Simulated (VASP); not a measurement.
# SnPt3 under strain, part 2 of 4

Aim: follow the pressure of SnPt3 through compression, expansion and shear. All runs use LDA. Left out of this account: 1 further run (fields: a reference on another mesh). The start is a cell from a database of measured crystal structures.

VASP 6.6.1; LDA; plane waves and PAW (Sn_d, Pt).

Still holding for the runs below: Spin-orbit coupling is off here; with elements this heavy it splits and shifts levels by tenths of an eV or more.

So far, pressure (GPa): step 2 (bands, cell as listed) -2.85; step 3 (cell volume +4.0 %) -10.9.

### 4. Bands, volume times 1.08

The cell is expanded evenly, with fractional positions held.

File INCAR:

```
SYSTEM = SnPt3
PREC = Accurate
ENCUT = 400
EDIFF = 1E-06
NELM = 100
ISMEAR = -1
SIGMA = 0.05
LREAL = .FALSE.
ALGO = Normal
GGA = CA
NBANDS = 36
LASPH = .TRUE.
LORBIT = 11
LWAVE = .FALSE.
LCHARG = .FALSE.
KPAR = 4
```

File POSCAR:

```
SnPt3
1.0
    4.1039422720      0.0000000000      0.0000000000
    0.0000000000      4.1039422720      0.0000000000
    0.0000000000      0.0000000000      4.1039422720
Sn Pt
1 3
Direct
    0.0000000000      0.0000000000      0.0000000000
    0.0000000000      0.5000000000      0.5000000000
    0.5000000000      0.0000000000      0.5000000000
    0.5000000000      0.5000000000      0.0000000000
```

File KPOINTS:

```
Automatic mesh
0
Gamma
8 8 8
0 0 0
```

File KPOINTS_OPT:

```
Line mode
16
Line-mode
Reciprocal
  0.00000000   0.00000000   0.00000000 GAMMA
  0.00000000   0.50000000   0.00000000 X

  0.00000000   0.50000000   0.00000000 X
  0.50000000   0.50000000   0.00000000 M

  0.50000000   0.50000000   0.00000000 M
  0.00000000   0.00000000   0.00000000 GAMMA

  0.00000000   0.00000000   0.00000000 GAMMA
  0.50000000   0.50000000   0.50000000 R

  0.50000000   0.50000000   0.50000000 R
  0.00000000   0.50000000   0.00000000 X

  0.50000000   0.50000000   0.00000000 M
  0.50000000   0.50000000   0.50000000 R
```

Potentials, in the order of the species: Sn_d and Pt (LDA family, release 64).

Started as:

```sh
> mpirun -np 4 vasp_std
```

What it wrote:

```text
[... set-up lines as in an earlier step ...]
 entering main loop
       N       E                     dE             d eps       ncg     rms          rms(c)
DAV:   1     0.327599466602E+03    0.32760E+03   -0.16997E+04  2896   0.134E+03
DAV:   2     0.532709943994E+01   -0.32227E+03   -0.29722E+03  2604   0.395E+02
DAV:   3    -0.282922824892E+02   -0.33619E+02   -0.32659E+02  2836   0.990E+01
DAV:   4    -0.292773528518E+02   -0.98507E+00   -0.98375E+00  2948   0.170E+01
DAV:   5    -0.293038502496E+02   -0.26497E-01   -0.26495E-01  3148   0.289E+00    0.152E+01
DAV:   6    -0.283752363356E+02    0.92861E+00   -0.19352E+00  2760   0.838E+00    0.754E+00
DAV:   7    -0.282649882410E+02    0.11025E+00   -0.10184E-01  3320   0.330E+00    0.359E+00
DAV:   8    -0.282480733127E+02    0.16915E-01   -0.36576E-02  3096   0.111E+00    0.471E-01
DAV:   9    -0.282463017067E+02    0.17716E-02   -0.60902E-03  3316   0.730E-01    0.730E-02
DAV:  10    -0.282463017431E+02   -0.36380E-07   -0.15467E-04  3112   0.979E-02    0.325E-02
DAV:  11    -0.282462994099E+02    0.23332E-05   -0.93716E-06  3472   0.205E-02    0.535E-03
DAV:  12    -0.282462993016E+02    0.10832E-06   -0.50202E-07  1660   0.658E-03
   1 F= -.28246299E+02 E0= -.28241190E+02  d E =-.102180E-01
 Start KPOINTS_OPT (optional k-point list driver)
k-point batch [1-35\96]
       N       E                     dE             ncg
DAV:   1     0.170515845241E+05   -0.10654E+05     2828
DAV:   2     0.537680780695E+04   -0.11675E+05     2660
DAV:   3     0.416735928804E+04   -0.12094E+04     2752
DAV:   4     0.413094631606E+04   -0.36413E+02     2904
DAV:   5     0.412994637903E+04   -0.99994E+00     3220
DAV:   6     0.412992220812E+04   -0.24171E-01     2976
DAV:   7     0.412992082560E+04   -0.13825E-02     3480
DAV:   8     0.412992079187E+04   -0.33730E-04     2412
DAV:   9     0.412992079027E+04   -0.15991E-05     1888
DAV:  10     0.412992079014E+04   -0.13345E-06     1648
[...]
k-point batch [71-96\96]
       N       E                     dE             ncg
DAV:   1     0.254133457197E+05   -0.20917E+05     2056
DAV:   2     0.169461699572E+05   -0.84672E+04     1948
DAV:   3     0.160651830889E+05   -0.88099E+03     2100
DAV:   4     0.160392226321E+05   -0.25960E+02     2220
DAV:   5     0.160385005777E+05   -0.72205E+00     2464
DAV:   6     0.160384803358E+05   -0.20242E-01     2292
DAV:   7     0.160384791968E+05   -0.11390E-02     2644
DAV:   8     0.160384791772E+05   -0.19556E-04     1788
DAV:   9     0.160384791764E+05   -0.86855E-06     1556
```

Elapsed: 16 s, on 4 MPI ranks of Intel Xeon 6975P-C (Granite Rapids), shared host; peak memory 0.8 GiB.

OUTCAR, selected parts (step 4):

```text
  LATTYP: Found a simple cubic cell.
 ALAT       =     4.1039422720

The static configuration has the point symmetry O_h .

 Found     35 irreducible k-points:

   ENCUT  =  400.0 eV  29.40 Ry    5.42 a.u.   6.69  6.69  6.69*2*pi/ulx,y,z

   NELECT =      44.0000    total number of electrons

 E-fermi :  10.4062

 k-point     1 :       0.0000    0.0000    0.0000
  band No.  band energies     occupation
    ...
     17       9.2955      2.00000
     18       9.3961      2.00000
     19       9.3961      2.00000
     20       9.3961      2.00000
     21      10.0228      1.99906
     22      10.4938      0.29554
     23      10.4938      0.29554
     24      10.4938      0.29554
     25      12.6961      0.00000
     26      16.1222      0.00000
    ...

 k-point     2 :       0.1250    0.0000    0.0000
  band No.  band energies     occupation
    ...
     17       9.2875      2.00000
     18       9.2995      2.00000
     19       9.3865      2.00000
     20       9.3865      2.00000
     21       9.8772      1.99995
     22      10.4941      0.29392
     23      10.8436      0.00032
     24      10.8436      0.00032
     25      13.0867      0.00000
     26      16.0098      0.00000
    ...

  Total       -7.3884923     -7.3884923     -7.3884923     -0.0000000     -0.0000000      0.0000000
  in kB     -171.2626563   -171.2626563   -171.2626563     -0.0000000     -0.0000000      0.0000000
  external PRESSURE =    -171.2626563 kB  Pullay stress =       0.0000000 kB

  energy-cutoff  :      400.00
  volume of cell :       69.12
      direct lattice vectors                 reciprocal lattice vectors
     4.103942272  0.000000000  0.000000000     0.243668145  0.000000000  0.000000000
     0.000000000  4.103942272  0.000000000     0.000000000  0.243668145  0.000000000
     0.000000000  0.000000000  4.103942272     0.000000000  0.000000000  0.243668145

 POSITION                                       TOTAL-FORCE (eV/Angst)
 -----------------------------------------------------------------------------------
      0.00000      0.00000      0.00000         0.000000      0.000000      0.000000
      0.00000      2.05197      2.05197         0.000000      0.000000      0.000000
      2.05197      0.00000      2.05197         0.000000      0.000000      0.000000
      2.05197      2.05197      0.00000         0.000000      0.000000      0.000000
 -----------------------------------------------------------------------------------
    total drift:                                0.000000      0.000000      0.000000

  FREE ENERGIE OF THE ION-ELECTRON SYSTEM (eV)
  ---------------------------------------------------
  free  energy   TOTEN  =       -28.2462993016 eV

  energy  without entropy=      -28.2360813491  energy(sigma->0) =      -28.24119033

 total charge
# of ion       s       p       d       tot
------------------------------------------
    1        1.092   1.026  10.102  12.220
    2        0.578   0.481   8.134   9.192
    3        0.578   0.481   8.134   9.192
    4        0.578   0.481   8.134   9.192
--------------------------------------------------
tot          2.826   2.469  34.503  39.798

[... 4 parts as in an earlier step ...]

[... 6 further parts left out ...]
```

This step gave:

```yaml
free_energy_toten: -28.25 eV
energy_at_zero_smearing: -28.24 eV
fermi_energy: 10.41 eV
pressure: -17.13 GPa
```

Electronic bands along the path, in eV, zero at the Fermi level; # counts the bands kept:

```csv
point,#14,#15,#16,#17,#18,#19,#20,#21
Γ,-1.01,-1.01,-0.38,0.09,0.09,0.09,2.29,5.72
0.47 of the way,-1.35,-1.18,-0.83,0.09,1.31,1.31,2.46,5.62
X,-2.22,-2.09,-1.01,0.09,1.51,3.68,3.68,5.20
0.47 of the way,-1.96,-1.43,-1.34,-0.74,0.94,1.93,4.09,4.44
M,-2.34,-1.86,-1.71,-1.43,0.81,0.81,4.86,6.16
0.47 of the way,-1.58,-1.46,-1.09,-0.68,0.75,2.38,2.99,4.95
Γ,-1.01,-1.01,-0.38,0.09,0.09,0.09,2.29,5.72
0.47 of the way,-1.72,-1.72,-0.90,-0.19,0.97,0.97,4.09,4.63
R,-1.88,-1.88,-0.44,-0.31,-0.31,-0.31,0.54,3.27
0.53 of the way,-1.78,-1.75,-1.45,-0.52,1.28,1.46,1.94,3.26
X,-2.22,-2.09,-1.01,0.09,1.51,3.68,3.68,5.20
jump to M,-2.34,-1.86,-1.71,-1.43,0.81,0.81,4.86,6.16
0.47 of the way,-1.87,-1.75,-1.49,-0.92,0.39,0.39,2.25,4.31
R,-1.88,-1.88,-0.44,-0.31,-0.31,-0.31,0.54,3.27
```

Of the projections kept (Sn, Pt), the largest for each band there; the rest of the weight can lie on other orbitals:

```csv
point,#14,#15,#16,#17,#18,#19,#20,#21
Γ,Sn 0.52,Sn 0.52,Pt 1.00,Pt 1.00,Pt 1.00,Pt 1.00,Sn 0.50,Pt 0.94
X,Pt 0.98,Pt 1.00,Pt 1.00,Pt 1.00,Pt 0.57,Pt 0.51,Pt 0.51,Pt 0.87
M,Pt 0.95,Pt 1.00,Pt 1.00,Pt 0.89,Pt 0.94,Pt 0.94,Pt 0.57,Sn 0.58
Γ,Sn 0.52,Sn 0.52,Pt 1.00,Pt 1.00,Pt 1.00,Pt 1.00,Sn 0.50,Pt 0.94
R,Pt 0.98,Pt 0.98,Pt 1.00,Pt 1.00,Pt 1.00,Pt 1.00,Pt 0.63,Pt 0.97
X,Pt 0.98,Pt 1.00,Pt 1.00,Pt 1.00,Pt 0.57,Pt 0.51,Pt 0.51,Pt 0.87
```

 The pressure is -17.13 GPa.

For the pressure, step 2 gave -2.85 GPa; this run, with cell volume +8.0 %, gives -17.1 GPa.

### 5. Bands, sheared, principal strains -1.8, -0.7, +2.5 %

The cell is sheared at fixed volume, which lowers its symmetry.

INCAR is that of step 4.

File POSCAR:

```
SnPt3
1.0
    4.0993780000      0.0013490000      0.0132530000
    0.0013490000      3.9552280000     -0.0226550000
    0.0132530000     -0.0226550000      3.9473850000
Sn Pt
1 3
Direct
    0.0000000000      0.0000000000      0.0000000000
    0.0000000000      0.5000000000      0.5000000000
    0.5000000000      0.0000000000      0.5000000000
    0.5000000000      0.5000000000      0.0000000000
```

KPOINTS is that of step 4.

File KPOINTS_OPT:

```
Line mode
16
Line-mode
Reciprocal
  0.50000000   0.00000000   0.00000000 X
  0.00000000   0.00000000   0.00000000 GAMMA

  0.00000000   0.00000000   0.00000000 GAMMA
  0.00000000   0.50000000   0.00000000 Y

  0.50000000   0.50000000   0.00000000 L
  0.00000000   0.00000000   0.00000000 GAMMA

  0.00000000   0.00000000   0.00000000 GAMMA
  0.00000000  -0.50000000   0.50000000 Z

  0.50000000  -0.50000000   0.50000000 N
  0.00000000   0.00000000   0.00000000 GAMMA

  0.00000000   0.00000000   0.00000000 GAMMA
  0.00000000   0.00000000   0.50000000 M

  0.50000000   0.00000000   0.50000000 R
  0.00000000   0.00000000   0.00000000 GAMMA
```

Started as:

```sh
> mpirun -np 4 vasp_std
```

What it wrote:

```text
[... set-up lines as in an earlier step ...]
 entering main loop
       N       E                     dE             d eps       ncg     rms          rms(c)
DAV:   1     0.337670455091E+03    0.33767E+03   -0.16965E+04 20824   0.139E+03
DAV:   2     0.567843661989E+01   -0.33199E+03   -0.30601E+03 19460   0.393E+02
DAV:   3    -0.286258900787E+02   -0.34304E+02   -0.33261E+02 20692   0.101E+02
DAV:   4    -0.296088564782E+02   -0.98297E+00   -0.98134E+00 21744   0.172E+01
DAV:   5    -0.296337263056E+02   -0.24870E-01   -0.24868E-01 23236   0.287E+00    0.191E+01
DAV:   6    -0.287040985200E+02    0.92963E+00   -0.17112E+00 20652   0.808E+00    0.956E+00
DAV:   7    -0.285731677704E+02    0.13093E+00   -0.12169E-01 25020   0.372E+00    0.386E+00
DAV:   8    -0.285581472372E+02    0.15021E-01   -0.26311E-02 24688   0.102E+00    0.421E-01
DAV:   9    -0.285566710269E+02    0.14762E-02   -0.57527E-03 23024   0.736E-01    0.218E-01
DAV:  10    -0.285561812545E+02    0.48977E-03   -0.16339E-03 23612   0.383E-01    0.445E-02
DAV:  11    -0.285561778292E+02    0.34253E-05   -0.62426E-05 24360   0.705E-02    0.165E-02
DAV:  12    -0.285561773631E+02    0.46604E-06   -0.32255E-06 21748   0.151E-02
   1 F= -.28556177E+02 E0= -.28550163E+02  d E =-.120286E-01
 Start KPOINTS_OPT (optional k-point list driver)
k-point batch [1-112\112]
       N       E                     dE             ncg
DAV:   1     0.712407226210E+05   -0.85025E+04     9076
DAV:   2     0.340262560319E+05   -0.37214E+05     8380
DAV:   3     0.301968957360E+05   -0.38294E+04     8884
DAV:   4     0.300808972285E+05   -0.11600E+03     9260
DAV:   5     0.300778436330E+05   -0.30536E+01    10020
DAV:   6     0.300777537531E+05   -0.89880E-01     9640
DAV:   7     0.300777481152E+05   -0.56379E-02    11008
DAV:   8     0.300777479868E+05   -0.12840E-03     7908
DAV:   9     0.300777479812E+05   -0.55821E-05     5976
DAV:  10     0.300777479808E+05   -0.44187E-06     5340
```

The job ended after 47 s (4 MPI ranks; peak memory 2.4 GiB; 3.1 min of CPU time).

From OUTCAR (step 5):

```text
   k-points           NKPTS =    260   k-points in BZ     NKDIM =    260   number of bands    NBANDS=     36

   ENCUT  =  400.0 eV  29.40 Ry    5.42 a.u.   6.69  6.45  6.44*2*pi/ulx,y,z

   NELECT =      44.0000    total number of electrons

 E-fermi :  11.8087

 k-point     1 :       0.0000    0.0000    0.0000
  band No.  band energies     occupation
    ...
     19      10.7478      2.00000
     20      10.7543      2.00000
     21      11.3991      1.99945
     22      11.8274      0.81543
     23      11.8442      0.65971
     24      12.1620      0.00171
     25      14.6951      0.00000
     26      17.7368      0.00000
     27      18.4774      0.00000
     28      19.3024      0.00000
    ...

  Total       -2.2789741     -0.4637790     -0.3903615     -0.0134276      0.4645153     -0.1642324
  in kB      -57.0518895    -11.6102550     -9.7723195     -0.3361466     11.6286870     -4.1113985
  external PRESSURE =     -26.1448213 kB  Pullay stress =       0.0000000 kB

 POSITION                                       TOTAL-FORCE (eV/Angst)
 -----------------------------------------------------------------------------------
      0.00000      0.00000      0.00000        -0.000000     -0.000000     -0.000000
      0.00730      1.96629      1.96237         0.000000     -0.000000      0.000000
      2.05632     -0.01065      1.98032         0.000000     -0.000000     -0.000000
      2.05036      1.97829     -0.00470         0.000000      0.000000     -0.000000
 -----------------------------------------------------------------------------------
    total drift:                                0.000000      0.000000      0.000000

  FREE ENERGIE OF THE ION-ELECTRON SYSTEM (eV)
  ---------------------------------------------------
  free  energy   TOTEN  =       -28.5561773631 eV

  energy  without entropy=      -28.5441488028  energy(sigma->0) =      -28.55016308

[... 1 part as in an earlier step ...]

[... 14 further parts left out ...]
```

The path and its labels are those of the sheared lattice, so a letter need not mean the same point as in the unstrained cell.

This step gave:

```yaml
irreducible_k_points: 260
symmetry_operations: 2
free_energy_toten: -28.56 eV
energy_at_zero_smearing: -28.55 eV
fermi_energy: 11.81 eV
pressure: -2.614 GPa
```

The electronic bands at the labelled points (eV, zero at the Fermi level; # counts the bands kept):

```csv
point,#13,#14,#15,#16,#17,#18,#19,#20
X,-2.42,-2.41,-2.30,-0.94,0.35,2.06,3.66,3.74
0.47 of the way,-1.64,-1.60,-1.41,-0.89,0.35,1.65,1.67,2.82
Γ,-1.11,-1.06,-1.05,-0.41,0.02,0.04,0.35,2.89
0.53 of the way,-1.72,-1.61,-1.41,-1.05,0.04,1.51,1.88,2.57
Y,-2.52,-2.50,-2.34,-1.22,0.04,1.66,3.79,4.22
jump to L,-2.74,-2.58,-2.17,-2.00,-1.61,0.81,0.82,5.25
0.47 of the way,-2.11,-1.76,-1.62,-1.19,-0.73,0.74,2.52,3.26
Γ,-1.11,-1.06,-1.05,-0.41,0.02,0.04,0.35,2.89
0.53 of the way,-2.12,-1.80,-1.63,-1.14,-0.79,1.07,2.56,2.96
Z,-2.58,-2.54,-1.97,-1.80,-1.49,1.01,1.18,4.86
jump to N,-2.51,-2.25,-1.95,-0.74,-0.42,-0.31,-0.24,0.89
0.47 of the way,-2.16,-2.05,-1.86,-0.86,-0.19,0.87,0.94,3.73
Γ,-1.11,-1.06,-1.05,-0.41,0.02,0.04,0.35,2.89
0.47 of the way,-1.59,-1.44,-1.33,-0.94,0.02,1.18,1.52,2.77
M,-2.52,-2.51,-2.33,-1.23,0.02,1.64,3.82,4.22
jump to R,-2.72,-2.57,-2.16,-1.98,-1.60,0.78,0.88,5.23
0.53 of the way,-1.86,-1.64,-1.40,-1.13,-0.54,0.73,2.64,3.00
Γ,-1.11,-1.06,-1.05,-0.41,0.02,0.04,0.35,2.89
```

Of the projections kept (Sn, Pt), the largest for each band there; the rest of the weight can lie on other orbitals:

```csv
point,#13,#14,#15,#16,#17,#18,#19,#20
X,Pt 0.99,Pt 1.00,Pt 0.98,Pt 1.00,Pt 1.00,Pt 0.55,Pt 0.51,Sn 0.50
Γ,Sn 0.51,Sn 0.51,Pt 1.00,Pt 1.00,Pt 1.00,Pt 1.00,Pt 1.00,Sn 0.50
Y,Pt 1.00,Pt 0.98,Pt 1.00,Pt 1.00,Pt 1.00,Pt 0.56,Pt 0.53,Pt 0.51
L,Pt 0.99,Pt 0.95,Pt 1.00,Pt 1.00,Pt 0.88,Pt 0.94,Pt 0.94,Pt 0.55
Γ,Sn 0.51,Sn 0.51,Pt 1.00,Pt 1.00,Pt 1.00,Pt 1.00,Pt 1.00,Sn 0.50
Z,Pt 1.00,Pt 0.93,Pt 1.00,Pt 1.00,Pt 0.88,Pt 0.93,Pt 0.92,Pt 0.59
```

 The pressure is -2.61 GPa, and the symmetry operations fall from 48 to 2.

(Part 2 of 4 ends here.)

[Lines on the potential files, build, host, timing and source positions are cut from VASP's logs without a mark.]

[Logs are printed without paths, hosts, clocks, repeated set-up lines and the standing remarks that a program may print on its own settings, such as how far it seeks lower states.]

[Hosts, paths, dates, database ids (printed as entryN), source tags and the programs' standing remarks are cut or masked in the printed files.]

[A measured line is paired with the nearest computed mode of its activity, which favours agreement.]

[In band tables of VASP the shares of atoms and orbitals are scaled to a sum of 1 inside the atoms' spheres.]
